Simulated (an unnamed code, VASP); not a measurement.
# Cross-check of Zn3P2S8 (P-4n2) between VASP and the unnamed code

Aim: how closely do two programs agree when they are given the same cell, functional and k mesh? Of the first pair: The structure shown is the start of the unnamed-code relaxation below; VASP solves that cell, so the two are compared at the walk's first step.

Program: the unnamed code. Level of theory: plane waves, with VASP 6.6.1 beside it; r2SCAN. Results are calculated unless marked as measured.

**1. Starting point**

Symmetry: P-4n2, No. 118, tetragonal system. Conventional cell: a = 7.906 Å, b = 7.906 Å, c = 9.202 Å, α = 90.00°, β = 90.00°, γ = 90.00°. Nearest to Zn lie 4 S at 2.33 to 2.44 Å. Zn has 4 S at 2.37 Å nearest. P has 4 S at 2.02 to 2.11 Å nearest. Nearest to S lie 1 P at 2.11 Å and 2 Zn at 2.37 to 2.44 Å. Nearest to S lie 1 P at 2.02 Å and 1 Zn at 2.33 Å. Farther neighbours and most contacts between anions are not listed.

**2. The unnamed code: relaxation, r2SCAN**

The unnamed code runs on its PAW soft_1 files.

The two programs are compared at the cell with which this relaxation starts, whose forces are those of its first step.

Input file input.yaml:

```yaml
crystal:
  lattice:
    - [7.905616, 0.0, 0.0]
    - [0.0, 7.905616, 0.0]
    - [0.0, 0.0, 9.201905]
  atoms:
    - { symbol: Zn, position: [0.5, 0.0, 0.481876] }
    - { symbol: Zn, position: [0.0, 0.5, 0.518124] }
    - { symbol: Zn, position: [0.5, 0.0, 0.018124] }
    - { symbol: Zn, position: [0.0, 0.5, 0.981876] }
    - { symbol: Zn, position: [0.5, 0.5, 0.0] }
    - { symbol: Zn, position: [0.0, 0.0, 0.5] }
    - { symbol: P, position: [0.743432, 0.243432, 0.25] }
    - { symbol: P, position: [0.243432, 0.256568, 0.75] }
    - { symbol: P, position: [0.756568, 0.743432, 0.75] }
    - { symbol: P, position: [0.256568, 0.756568, 0.25] }
    - { symbol: S, position: [0.247754, 0.523117, 0.138382] }
    - { symbol: S, position: [0.523117, 0.752246, 0.861618] }
    - { symbol: S, position: [0.976883, 0.252246, 0.361618] }
    - { symbol: S, position: [0.023117, 0.747754, 0.361618] }
    - { symbol: S, position: [0.747754, 0.976883, 0.638382] }
    - { symbol: S, position: [0.252246, 0.023117, 0.638382] }
    - { symbol: S, position: [0.764305, 0.033468, 0.125419] }
    - { symbol: S, position: [0.033468, 0.235695, 0.874581] }
    - { symbol: S, position: [0.966532, 0.764305, 0.874581] }
    - { symbol: S, position: [0.235695, 0.966532, 0.125419] }
    - { symbol: S, position: [0.533468, 0.264305, 0.374581] }
    - { symbol: S, position: [0.466532, 0.735695, 0.374581] }
    - { symbol: S, position: [0.735695, 0.533468, 0.625419] }
    - { symbol: S, position: [0.264305, 0.466532, 0.625419] }
    - { symbol: S, position: [0.752246, 0.476883, 0.138382] }
    - { symbol: S, position: [0.476883, 0.247754, 0.861618] }
basis:
  ecutwfc: 500
  xc_grid: 2
hamiltonian:
  xc: r2scan
  pseudopotentials: { kind: paw, paw: { folder: soft_1 } }
kpoints:
  mp_grid: { grid: [4, 4, 3] }
scf:
  occupations: { method: fermi_dirac, width: 0.01 }
  max_iter: 150
output:
  forces: true
  stress: true
relax:
  f_tol: 0.01
  max_steps: 60
  cell: {}
checkpoint:
  write: "../r2scan.run"
  compress: false
  write_wavefunctions: false
  write_every: 100000
```

Started as:

```console
dft run input.yaml --threads 4 --pin off --max-ram 6594MiB --backend cpu --events-out ev --progress --plain --runs-dir out
```

Numbers of over 12 decimals in the logs are rounded to 6 here.

Log:

```text
Engine: dft, aarch64-unknown-linux-gnu
Pseudopotentials: kind: paw
Pseudopotential: Zn, paw, valence charge 12, recommended cutoff 500 eV (meta_gga), soft_1/Zn.paw
Pseudopotential: P, paw, valence charge 5, recommended cutoff 500 eV (meta_gga), soft_1/P.paw
Pseudopotential: S, paw, valence charge 6, recommended cutoff 500 eV (meta_gga), soft_1/S.paw
Functional definition: r2SCAN
  parameter k0 = 0.174
  parameter k1 = 0.065
  parameter a1 = 4.9479
  exchange = r2scan_x(k0 = k0, k1 = k1, a1 = a1)
  correlation = r2scan_c
Crystal: 26 atoms, lattice volume = 575.108 Å³
Basis set: ecut = 500 eV, 14649 PW (Γ), exchange–correlation on 120×120×144 points (8 copies of the dense FFT grid, shifted against one another)
Bands: 120, of which v1, the nominal top of the filled ones, is band 94 counted from 1 (93 counted from 0)
Symmetry: 8 space group operations
Space group: P-4n2 (ITA 118), of the structure as read, at distance tolerance 8.3e-5 Å
k-points: 12 of 48 (time reversal used)
Non-local potential: Zn, projectors of the file, l = 0: 2, l = 1: 2, l = 2: 3, l = 3: 1
Non-local potential: P, projectors of the file, l = 0: 2, l = 1: 2, l = 2: 1
Non-local potential: S, projectors of the file, l = 0: 2, l = 1: 2, l = 2: 1
PAW form: soft (Blöchl's): semilocal exchange-correlation on the pseudo side does not see the compensation charge
PAW frozen core: Zn, regenerated for the run's functional (the file was generated under x = pbe(κ = 0.804, μ = 0.219515), c = pbe(β = 0.066725))
PAW frozen core: P, regenerated for the run's functional (the file was generated under x = pbe(κ = 0.804, μ = 0.219515), c = pbe(β = 0.066725))
PAW frozen core: S, regenerated for the run's functional (the file was generated under x = pbe(κ = 0.804, μ = 0.219515), c = pbe(β = 0.066725))
PAW one-centre angular grid: Zn, 590 points (default); XC on 160 Gauss nodes
PAW one-centre angular grid: P, 302 points (default); XC on 160 Gauss nodes
PAW one-centre angular grid: S, 302 points (default); XC on 160 Gauss nodes
Initial density: superposition of atomic densities (chi_scale 0.1, normalization cell, long waves kept (reshape's long-wave potential 0.12 eV rms))
Initial wavefunctions: pseudopotential atomic-orbital guess
Functional: x = r2scan, c = r2scan; τ floored in thin density (d = 2e-4 eV/Å³)
SCF iter   1: F=—  HF=-37501.797548 eV  |F-HF|=—  |Δ(HF+E_count)|=         —  Δρ=5.95e-2  dr2=1.54e1  dr2_τ=3.39e-1  ethr=3.10e-3  ⟨swp⟩=8.1  Hψ=7522  notcnv=0  defer=54
preconditioner: auto → Resta (q_TF=auto, 2.264 Å⁻¹)  ε∞=4.4  [insulator: Δε(μ)=2.773 eV  Ē_g=11.500 eV  σ=0.010 eV  W_gap=1.00  n_scr=118 (ndim 8)  ℏωp=21.2 eV  f_vac=0.015  D(μ)=0.00/eV (n_scr^D=0)  ε∞_Penn≈4.4]
SCF iter   2: F=—  HF=-37498.919691 eV  |F-HF|=—  |Δ(HF+E_count)|=    2.88e0  Δρ=2.11e-2  dr2=1.94e0  dr2_τ=5.28e-2  ethr=3.10e-3  ⟨swp⟩=3.0  Hψ=2802  notcnv=0  defer=238
SCF iter   3: F=—  HF=-37498.764267 eV  |F-HF|=—  |Δ(HF+E_count)|=   1.55e-1  Δρ=1.31e-2  dr2=6.67e-1  dr2_τ=1.19e-2  ethr=1.03e-3  ⟨swp⟩=2.1  Hψ=2506  notcnv=0  defer=106
automatic band count: iteration 3 solves 109 bands in place of 120: the levels show a gap, and the empty bands left out lie too high to hold charge; the band table lists the bands solved (type scf.n_extra_bands for more)
SCF iter   4: F=—  HF=-37498.735228 eV  |F-HF|=—  |Δ(HF+E_count)|=   2.90e-2  Δρ=4.99e-3  dr2=8.34e-2  dr2_τ=1.28e-3  ethr=3.55e-4  ⟨swp⟩=3.0  Hψ=2239  notcnv=0  defer=106
SCF iter   5: F=—  HF=-37498.754931 eV  |F-HF|=—  |Δ(HF+E_count)|=   1.97e-2  Δρ=9.20e-4  dr2=6.35e-3  dr2_τ=5.13e-4  ethr=4.44e-5  ⟨swp⟩=2.0  Hψ=2480  notcnv=0  defer=112
SCF iter   6: F=—  HF=-37498.755558 eV  |F-HF|=—  |Δ(HF+E_count)|=   6.28e-4  Δρ=3.87e-4  dr2=5.36e-4  dr2_τ=9.73e-6  ethr=3.38e-6  ⟨swp⟩=2.8  Hψ=2355  notcnv=0  defer=112
SCF iter   7: F=—  HF=-37498.755932 eV  |F-HF|=—  |Δ(HF+E_count)|=   3.74e-4  Δρ=1.85e-4  dr2=1.25e-4  dr2_τ=2.00e-6  ethr=2.85e-7  ⟨swp⟩=2.5  Hψ=2448  notcnv=0  defer=112
SCF iter   8: F=—  HF=-37498.755934 eV  |F-HF|=—  |Δ(HF+E_count)|=   1.31e-6  Δρ=1.27e-4  dr2=4.90e-5  dr2_τ=5.45e-7  ethr=6.67e-8  ⟨swp⟩=2.0  Hψ=2132  notcnv=0  defer=112
SCF iter   9: F=—  HF=-37498.755901 eV  |F-HF|=—  |Δ(HF+E_count)|=   3.27e-5  Δρ=4.24e-5  dr2=5.95e-6  dr2_τ=4.19e-8  ethr=2.61e-8  ⟨swp⟩=2.2  Hψ=1974  notcnv=0  defer=112
SCF iter  10: F=—  HF=-37498.755901 eV  |F-HF|=—  |Δ(HF+E_count)|=   3.07e-7  Δρ=8.70e-6  dr2=3.01e-7  dr2_τ=1.19e-8  ethr=3.16e-9  ⟨swp⟩=2.2  Hψ=2155  notcnv=0  defer=112
[...]
SCF 1 converged in 11 iterations: F = -37498.755901 eV  dr2 = 1.52e-8
[...]
SCF iter   4: F=—  HF=-37498.858992 eV  |F-HF|=—  |Δ(HF+E_count)|=   1.75e-5  Δρ=1.43e-5  dr2=6.63e-7  dr2_τ=9.85e-9  ethr=1.26e-9  ⟨swp⟩=2.0  Hψ=2247  notcnv=0
SCF iter   5: F=—  HF=-37498.858991 eV  |F-HF|=—  |Δ(HF+E_count)|=   2.57e-7  Δρ=3.59e-6  dr2=8.11e-8  dr2_τ=2.18e-9  ethr=3.53e-10  ⟨swp⟩=2.0  Hψ=2186  notcnv=0
SCF iter   6: F=-37498.858991 eV  HF=-37498.858991 eV  |F-HF|=4.29e-9  |Δ(HF+E_count)|=   2.85e-8  Δρ=1.11e-6  dr2=9.56e-9  dr2_τ=1.63e-10  ethr=7.67e-12  ⟨swp⟩=5.8  Hψ=5933  notcnv=0
SCF 5 converged in 6 iterations: F = -37498.858991 eV  dr2 = 9.56e-9
[...]
SCF iter   3: F=—  HF=-37498.855929 eV  |F-HF|=—  |Δ(HF+E_count)|=   6.76e-7  Δρ=1.07e-5  dr2=3.04e-7  dr2_τ=1.99e-8  ethr=1.33e-9  ⟨swp⟩=2.2  Hψ=2263  notcnv=0  defer=1
SCF iter   4: F=—  HF=-37498.855929 eV  |F-HF|=—  |Δ(HF+E_count)|=   4.48e-7  Δρ=1.89e-6  dr2=2.91e-8  dr2_τ=1.90e-9  ethr=1.62e-10  ⟨swp⟩=2.1  Hψ=2338  notcnv=0  defer=1
SCF iter   5: F=—  HF=-37498.855929 eV  |F-HF|=—  |Δ(HF+E_count)|=   1.22e-8  Δρ=1.16e-6  dr2=5.40e-9  dr2_τ=9.48e-11  ethr=1.55e-11  ⟨swp⟩=2.4  Hψ=2494  notcnv=0  defer=1
SCF iter   6: F=-37498.855929 eV  HF=-37498.855929 eV  |F-HF|=7.28e-12  |Δ(HF+E_count)|=   6.58e-9  Δρ=2.12e-7  dr2=2.47e-10  dr2_τ=1.90e-11  ethr=1.00e-12  ⟨swp⟩=4.7  Hψ=7945  notcnv=0
SCF 6 converged in 6 iterations: F = -37498.855929 eV  dr2 = 2.47e-10
relax step   6: F+E_penalty+E_count = -37498.85592888 eV  Δ(F+E_penalty+E_count) = +3.062e-3 eV  max|allowed force component| = 9.477e-3 eV/Å  Δτ_max = 0.0000 Å  P = -0.007 GPa  Ω = 558.422 Å³  stress off target by 1.15e-2 GPa  SCF on the basis re-selected at this cell (its energy is not comparable with the rows above)  (6 SCF iters)
basis re-selected at this cell: Δ(F+E_penalty+E_count) = +3.062e-3 eV, ΔP = -0.004 GPa vs the last step (what re-selecting the basis moved, of the pressure what is left beyond the Pulay correction that the steps carried, after the strain that the cell walked since its last selection, with what the two solves' SCF thresholds leave and, on support functions, any second-order correction that the steps lacked; it is no m [...]
SCF converged after 6 iterations
Free energy (F): -37498.855929 eV
Harris-Foulkes:  -37498.855929 eV  (|F-HF|=7.28e-12)
Internal energy: -37498.855929 eV  (E = F + TS)
E sigma→0 (E₀):  -37498.855929 eV
Fermi energy:    5.814158 eV
--- Per-component energies (eV) ---
  E_band       = -307.737574
  E_kinetic    = 2849.454119
  E_local      = -17278.196959  (includes V_loc(G=0)·N_el)
  E_nonlocal   = 5626.786935
  E_hartree    = 6601.790488
  E_xc         = -2036.658070
  E_vxc        = -1999.814310  (∫ρ·V_xc dr)
  E_paw        = -23633.057569  (= ΣΔE_a)
  E_vpaw       = -2807.766276  (= ΣTr[D̂ρ^β])
  E_aug_tail   = 0.000438  (compensation charges beyond the density's cutoff)
  E_vtau       = 98.218321  (kinetic-family band-sum trace: ∫τ·v_τ [+ j·A + Jᵃ·Aᵃ] dr)
  E_ewald      = -9625.759973
  E_core_change = -3.215338  (= ΣΔE_core)
  E_smearing   = -0.000000  (= −TS)
  E_closure    = -0.000000  (closes the sum)
  Σ components = -37498.855929   (vs F -37498.855929, Δ=0.00e0)
--- Forces (eV/Å), atoms counted from 1 ---
  atom   1  Zn     0.00000000    -0.00000000     0.00947712
  atom   2  Zn     0.00000000    -0.00000000    -0.00947712
  atom   3  Zn    -0.00000000    -0.00000000    -0.00947712
  atom   4  Zn     0.00000000    -0.00000000     0.00947712
  atom   5  Zn     0.00000000    -0.00000000     0.00000000
  atom   6  Zn     0.00000000    -0.00000000    -0.00000000
  atom   7  P     -0.00536042    -0.00536042     0.00000000
  atom   8  P     -0.00536042     0.00536042    -0.00000000
  atom   9  P      0.00536042    -0.00536042    -0.00000000
  atom  10  P      0.00536042     0.00536042    -0.00000000
  atom  11  S     -0.00178370    -0.00311999    -0.00366957
  atom  12  S     -0.00311999     0.00178370     0.00366957
  atom  13  S      0.00311999     0.00178370     0.00366957
  atom  14  S     -0.00311999    -0.00178370     0.00366957
  atom  15  S     -0.00178370     0.00311999    -0.00366957
  atom  16  S      0.00178370    -0.00311999    -0.00366957
  atom  17  S      0.00012535     0.00362039     0.00624511
  atom  18  S      0.00362039    -0.00012535    -0.00624511
  atom  19  S     -0.00362039     0.00012535    -0.00624511
  atom  20  S     -0.00012535    -0.00362039     0.00624511
  atom  21  S      0.00362039     0.00012535    -0.00624511
  atom  22  S     -0.00362039    -0.00012535    -0.00624511
  atom  23  S     -0.00012535     0.00362039     0.00624511
  atom  24  S      0.00012535    -0.00362039     0.00624511
  atom  25  S      0.00178370     0.00311999    -0.00366957
  atom  26  S      0.00311999    -0.00178370     0.00366957
  max |Σ_I F_I| component: 3.17e-17 eV/Å
--- Stress (GPa, compression-positive) ---
       -0.011538       0.000000       0.000000
        0.000000      -0.011538      -0.000000
        0.000000      -0.000000       0.001572
  P = ⅓ Tr σ = -0.0072 GPa (-0.072 kbar)
--- Relaxed structure (5 steps of the walk, 5 accepted, 1 SCFs on fresh bases) ---
  F+E_penalty+E_count = -37498.85592888 eV   max|allowed force component| = 9.477e-3 eV/Å   (the final SCF, on the basis selected at the relaxed cell)
  cell:  # Å, volume = 558.4215 Å³
    - [7.834476, 0.0, 0]
    - [0, 7.834476, 0.0]
    - [0, 0.0, 9.097921]
  atoms:
    - { symbol: Zn, position: [0.5, 0, 0.483975] }
    - { symbol: Zn, position: [0, 0.5, 0.516025] }
    - { symbol: Zn, position: [0.5, 0, 0.016025] }
    - { symbol: Zn, position: [0, 0.5, 0.983975] }
    - { symbol: Zn, position: [0.5, 0.5, 0] }
    - { symbol: Zn, position: [0, 0, 0.500000] }
    - { symbol: P, position: [0.742404, 0.242404, 0.250000] }
    - { symbol: P, position: [0.242404, 0.257596, 0.750000] }
    - { symbol: P, position: [0.757596, 0.742404, 0.750000] }
    - { symbol: P, position: [0.257596, 0.757596, 0.250000] }
    - { symbol: S, position: [0.248417, 0.523434, 0.137813] }
    - { symbol: S, position: [0.523434, 0.751583, 0.862187] }
    - { symbol: S, position: [0.976566, 0.251583, 0.362187] }
    - { symbol: S, position: [0.023434, 0.748417, 0.362187] }
    - { symbol: S, position: [0.748417, 0.976566, 0.637813] }
    - { symbol: S, position: [0.251583, 0.023434, 0.637813] }
    - { symbol: S, position: [0.763209, 0.031360, 0.125023] }
    - { symbol: S, position: [0.031360, 0.236791, 0.874977] }
    - { symbol: S, position: [0.968640, 0.763209, 0.874977] }
    - { symbol: S, position: [0.236791, 0.968640, 0.125023] }
    - { symbol: S, position: [0.531360, 0.263209, 0.374977] }
    - { symbol: S, position: [0.468640, 0.736791, 0.374977] }
    - { symbol: S, position: [0.736791, 0.531360, 0.625023] }
    - { symbol: S, position: [0.263209, 0.468640, 0.625023] }
    - { symbol: S, position: [0.751583, 0.476566, 0.137813] }
    - { symbol: S, position: [0.476566, 0.248417, 0.862187] }
```

It took 3.8 min on 4 threads of Arm Neoverse V2, shared host; peak memory 2 GiB.

Reading the cycles: dr2 is the Hartree energy of the density residual (eV), the measure of convergence; HF is the Harris–Foulkes estimate of the energy, which meets the free energy F at convergence.

[end of part 1 of 3]

[Lines on the potential files, build, host, timing and source positions are cut from VASP's logs without a mark.]

[Logs are printed without paths, hosts, clocks, repeated set-up lines and the standing remarks that a program may print on its own settings, such as how far it seeks lower states.]

[Hosts, paths, dates, database ids (printed as entryN), source tags and the programs' standing remarks are cut or masked in the printed files.]

[VASP runs that did not converge can be left out without a line of their own.]
